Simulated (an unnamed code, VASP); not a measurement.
# ZrSe2: VASP beside the unnamed code

Wanted: the spread between two codes on one cell, functional and k mesh. The cell is taken from a series of runs on this material, whose earlier steps may have relaxed, scaled, displaced or heated it; both programs get it as it stands.

Method: plane waves, with VASP 6.6.1 beside it; LDA, in the unnamed code.

## Step 1: Starting point

It takes space group P-3m1 (No. 164, trigonal). The conventional cell has a = 3.696 Å, b = 3.696 Å, c = 5.945 Å, α = 90.00°, β = 90.00°, γ = 120.00°. Nearest to Zr lie 6 Se at 2.66 Å. Se has 3 Zr at 2.66 Å nearest. Farther neighbours and most contacts between anions are not listed.

## Step 2: unnamed code: zone-centre phonons, LDA

The unnamed code runs on its default PAW (the set named soft_2) files.

Second derivatives magnify differences that forces hide, and they need a tight electronic threshold.

The input, input.yaml:

```yaml
crystal:
  lattice:
    - [3.6957583858, 0.0, 0.0]
    - [-1.8478791929, 3.2006206484, 0.0]
    - [0.0, 0.0, 5.945354469]
  atoms:
    - { symbol: Zr, position: [0.0, 0.0, 0.0] }
    - { symbol: Se, position: [0.6666666667, 0.3333333333, 0.7337010855] }
    - { symbol: Se, position: [0.3333333333, 0.6666666667, 0.2662989145] }
kpoints:
  mp_grid: { grid: [9, 9, 4] }
hamiltonian:
  xc: lda
scf:
  occupations: { method: gaussian, width: 0.1 }
output:
  eigenvalues: true
basis:
  ecutwfc: 260.0
phonons:
  method: dfpt
```

The run is started by

```bash
$ dft run input.yaml --threads 8 --pin off --max-ram 14336MiB --backend cpu --events-out ev --progress --plain --runs-dir out
```

Numbers of over 12 decimals in the logs are rounded to 6 here.

Log:

```text
Warning: basis.ecutwfc = 260 eV is below the records' recommended 420 eV, and the density's cutoff is lower with it unless basis.ecutrho_ratio is high enough to keep the records' density cutoff: compare with a run at a higher cutoff
Engine: dft, aarch64-unknown-linux-gnu
Pseudopotentials: kind: paw
Pseudopotential: Zr, paw, valence charge 12, recommended cutoff 420 eV (normal), Zr.paw
Pseudopotential: Se, paw, valence charge 16, recommended cutoff 420 eV (normal), Se.paw
Functional definition: SPW92
  exchange = slater_x
  correlation = pw_c
Crystal: 3 atoms, lattice volume = 70.326 Å³
Basis set: ecut = 260 eV, 687 PW (Γ), exchange–correlation on 40×40×64 points (8 copies of the dense FFT grid, shifted against one another)
Bands: 27, of which v1, the nominal top of the filled ones, is band 22 counted from 1 (21 counted from 0)
Symmetry: 12 space group operations
k-points: 95 of 324 (irreducible under 2 space group operations, time reversal used)
Non-local potential: Zr, projectors of the file, l = 0: 3, l = 1: 2, l = 2: 2, l = 3: 2
Non-local potential: Se, projectors of the file, l = 0: 2, l = 1: 2, l = 2: 3, l = 3: 1
PAW form: soft (Blöchl's): semilocal exchange-correlation on the pseudo side does not see the compensation charge
PAW frozen core: Zr, regenerated for the run's functional, and the local potential with it (the file was generated under x = pbe(κ = 0.804, μ = 0.219515), c = pbe(β = 0.066725))
PAW frozen core: Se, regenerated for the run's functional, and the local potential with it (the file was generated under x = pbe(κ = 0.804, μ = 0.219515), c = pbe(β = 0.066725))
PAW one-centre angular grid: Zr, 590 points (default); XC on 64 Gauss nodes
PAW one-centre angular grid: Se, 590 points (default); XC on 64 Gauss nodes
Initial density: superposition of atomic densities (neutral atoms: chi_scale 0, normalization atom), corrected by the library's trained network
Initial wavefunctions: pseudopotential atomic-orbital guess
Functional: x = slater, c = lda
SCF iter   1: F=—  HF=-14847.487078 eV  |F-HF|=—  |Δ(HF+E_count)|=         —  Δρ=4.59e-3  dr2=7.34e-3  ethr=1.77e-3  ⟨swp⟩=4.7  Hψ=9179  notcnv=0
preconditioner: auto → LDOS  [metal: Δε(μ)=0.050 eV  Ē_g=8.166 eV  σ=0.100 eV  W_gap=0.27  n_scr=22 (ndim 8)  ℏωp=17.7 eV  f_vac=0.028  D(μ)=0.49/eV (n_scr^D=2)  β→1.0]
SCF iter   2: F=—  HF=-14847.453622 eV  |F-HF|=—  |Δ(HF+E_count)|=   3.35e-2  Δρ=3.20e-3  dr2=8.42e-3  ethr=1.67e-5  ⟨swp⟩=2.0  Hψ=5818  notcnv=0  defer=77
SCF iter   3: F=—  HF=-14847.435014 eV  |F-HF|=—  |Δ(HF+E_count)|=   1.86e-2  Δρ=1.24e-3  dr2=1.69e-3  ethr=1.67e-5  ⟨swp⟩=2.0  Hψ=4485  notcnv=0  defer=77
SCF iter   4: F=—  HF=-14847.434316 eV  |F-HF|=—  |Δ(HF+E_count)|=   6.98e-4  Δρ=2.81e-4  dr2=1.51e-4  ethr=3.84e-6  ⟨swp⟩=3.0  Hψ=4468  notcnv=0  defer=77
SCF iter   5: F=—  HF=-14847.434287 eV  |F-HF|=—  |Δ(HF+E_count)|=   2.81e-5  Δρ=1.18e-4  dr2=3.24e-5  ethr=3.43e-7  ⟨swp⟩=2.0  Hψ=3066  notcnv=0  defer=77
SCF iter   6: F=—  HF=-14847.434281 eV  |F-HF|=—  |Δ(HF+E_count)|=   6.03e-6  Δρ=3.00e-5  dr2=9.31e-7  ethr=7.35e-8  ⟨swp⟩=2.0  Hψ=3057  notcnv=0  defer=77
SCF iter   7: F=—  HF=-14847.434282 eV  |F-HF|=—  |Δ(HF+E_count)|=   3.78e-7  Δρ=5.81e-6  dr2=2.70e-8  ethr=2.12e-9  ⟨swp⟩=2.0  Hψ=2847  notcnv=0  defer=74
SCF iter   8: F=—  HF=-14847.434282 eV  |F-HF|=—  |Δ(HF+E_count)|=   3.65e-9  Δρ=5.77e-7  dr2=1.73e-10  ethr=6.13e-11  ⟨swp⟩=2.0  Hψ=3400  notcnv=0  defer=74
SCF iter   9: F=-14847.434282 eV  HF=-14847.434282 eV  |F-HF|=5.46e-12  |Δ(HF+E_count)|=  2.36e-11  Δρ=7.99e-8  dr2=5.82e-12  ethr=1.00e-12  ⟨swp⟩=6.5  Hψ=11352  notcnv=0
SCF 1 converged in 9 iterations: F = -14847.434282 eV  dr2 = 5.82e-12
  greatest PAW one-centre occupation: 1.006 electrons in one spin orbital (limit 2), on the Zr atom at site 0 (counted from 0), in its partial waves of l = 0
DFPT response loops at Γ: preconditioner auto → Kerker (q_TF=auto, 2.523 Å⁻¹) (partly filled bands, converged f_vac=0.026); β = 1.00, the filter's whole step (`scf.mixing.beta` (0.50) is not read by the response loops under this deck's `scf.mixing.preconditioner`; to damp them name `kerker` or `kerker_dos`, under which they read `scf.mixing.beta`, and type it under 1.00, their step now; both keys bind the ground state too); Broyden in place of MSR1
SCF converged after 9 iterations
Free energy (F): -14847.434282 eV
Harris-Foulkes:  -14847.434282 eV  (|F-HF|=5.46e-12)
Internal energy: -14847.431729 eV  (E = F + TS)
E sigma→0 (E₀):  -14847.433005 eV
Entropy (-TS):   -0.002553 eV (-0.851 meV/atom)
Fermi energy:    9.974047 eV
--- Per-component energies (eV) ---
  E_band       = -866.063818
  E_kinetic    = 574.023518
  E_local      = -5515.977577  (includes V_loc(G=0)·N_el)
  E_nonlocal   = -1082.940400
  E_hartree    = 2616.152495
  E_xc         = -369.671102
  E_vxc        = -390.131669  (∫ρ·V_xc dr)
  E_paw        = -6514.831790  (= ΣΔE_a)
  E_vpaw       = 316.673206  (= ΣTr[D̂ρ^β])
  E_aug_tail   = -0.015875  (compensation charges beyond the density's cutoff)
  E_ewald      = -4558.976123
  E_core_change = 4.805125  (= ΣΔE_core)
  E_smearing   = -0.002553  (= −TS)
  E_closure    = 0.000000  (closes the sum)
  Σ components = -14847.434282   (vs F -14847.434282, Δ=0.00e0)
--- Band table (eV; the first three rows and the last of 95) ---
  k-point 0: bands = [... 18 lower, 7.1636, 9.9388, 9.9388, 10.0698, 10.9069, 10.9069, 11.1777, 14.0675, ... 1 higher]
  k-point 1: bands = [... 18 lower, 7.2090, 8.7181, 9.7827, 9.7827, 10.8892, 10.8892, 11.6261, 14.3872, ... 1 higher]
  k-point 2: bands = [... 18 lower, 7.2577, 7.2702, 9.6340, 9.6340, 10.8695, 10.8695, 11.7504, 14.7282, ... 1 higher]
  k-point 94: bands = [... 18 lower, 7.3171, 7.4464, 7.7252, 8.3483, 11.3597, 11.4610, 12.8347, 14.0893, ... 1 higher]
--- Phonons (Γ-DFPT): 4 representative perturbations + reference, on 95 of 324 k-points (Σ response iterations 14) ---
  k mesh reduced under 2 symmetry operations, with k and −k counted as one. Each operation leaves every solved perturbation unchanged. A smaller set is not used because it would not reduce the number of displacements times k-points to solve
  ASR residual: 8.281e-5 → 0.000e0 eV/Å²; symmetrization residual: 3.792e-5 eV/Å²
  ASR residual per site (eV/Å²): 8.28e-5 3.92e-5 3.92e-5
  Γ frequencies (cm⁻¹): 0.00 0.00 0.00 114.81 114.81 145.13 145.13 192.81 251.97
  non-analytic LO–TO correction: not included (Born effective charges unavailable; polar crystals: no LO–TO splitting at Γ)
```

Wall time 6.7 s (8 threads of Arm Neoverse V2, shared host); peak memory 0.66 GiB.

In the SCF lines HF is the Harris–Foulkes energy and dr2 the Hartree energy of the density residual, in eV; the loop may stop once dr2 is under the threshold and the program's other checks hold. Hψ counts applications of the Hamiltonian.

(Continued in part 2 of 2.)

[Lines on the potential files, build, host, timing and source positions are cut from VASP's logs without a mark.]

[Logs are printed without paths, hosts, clocks, repeated set-up lines and the standing remarks that a program may print on its own settings, such as how far it seeks lower states.]

[Hosts, paths, dates, database ids (printed as entryN), source tags and the programs' standing remarks are cut or masked in the printed files.]

[VASP runs that did not converge can be left out without a line of their own.]
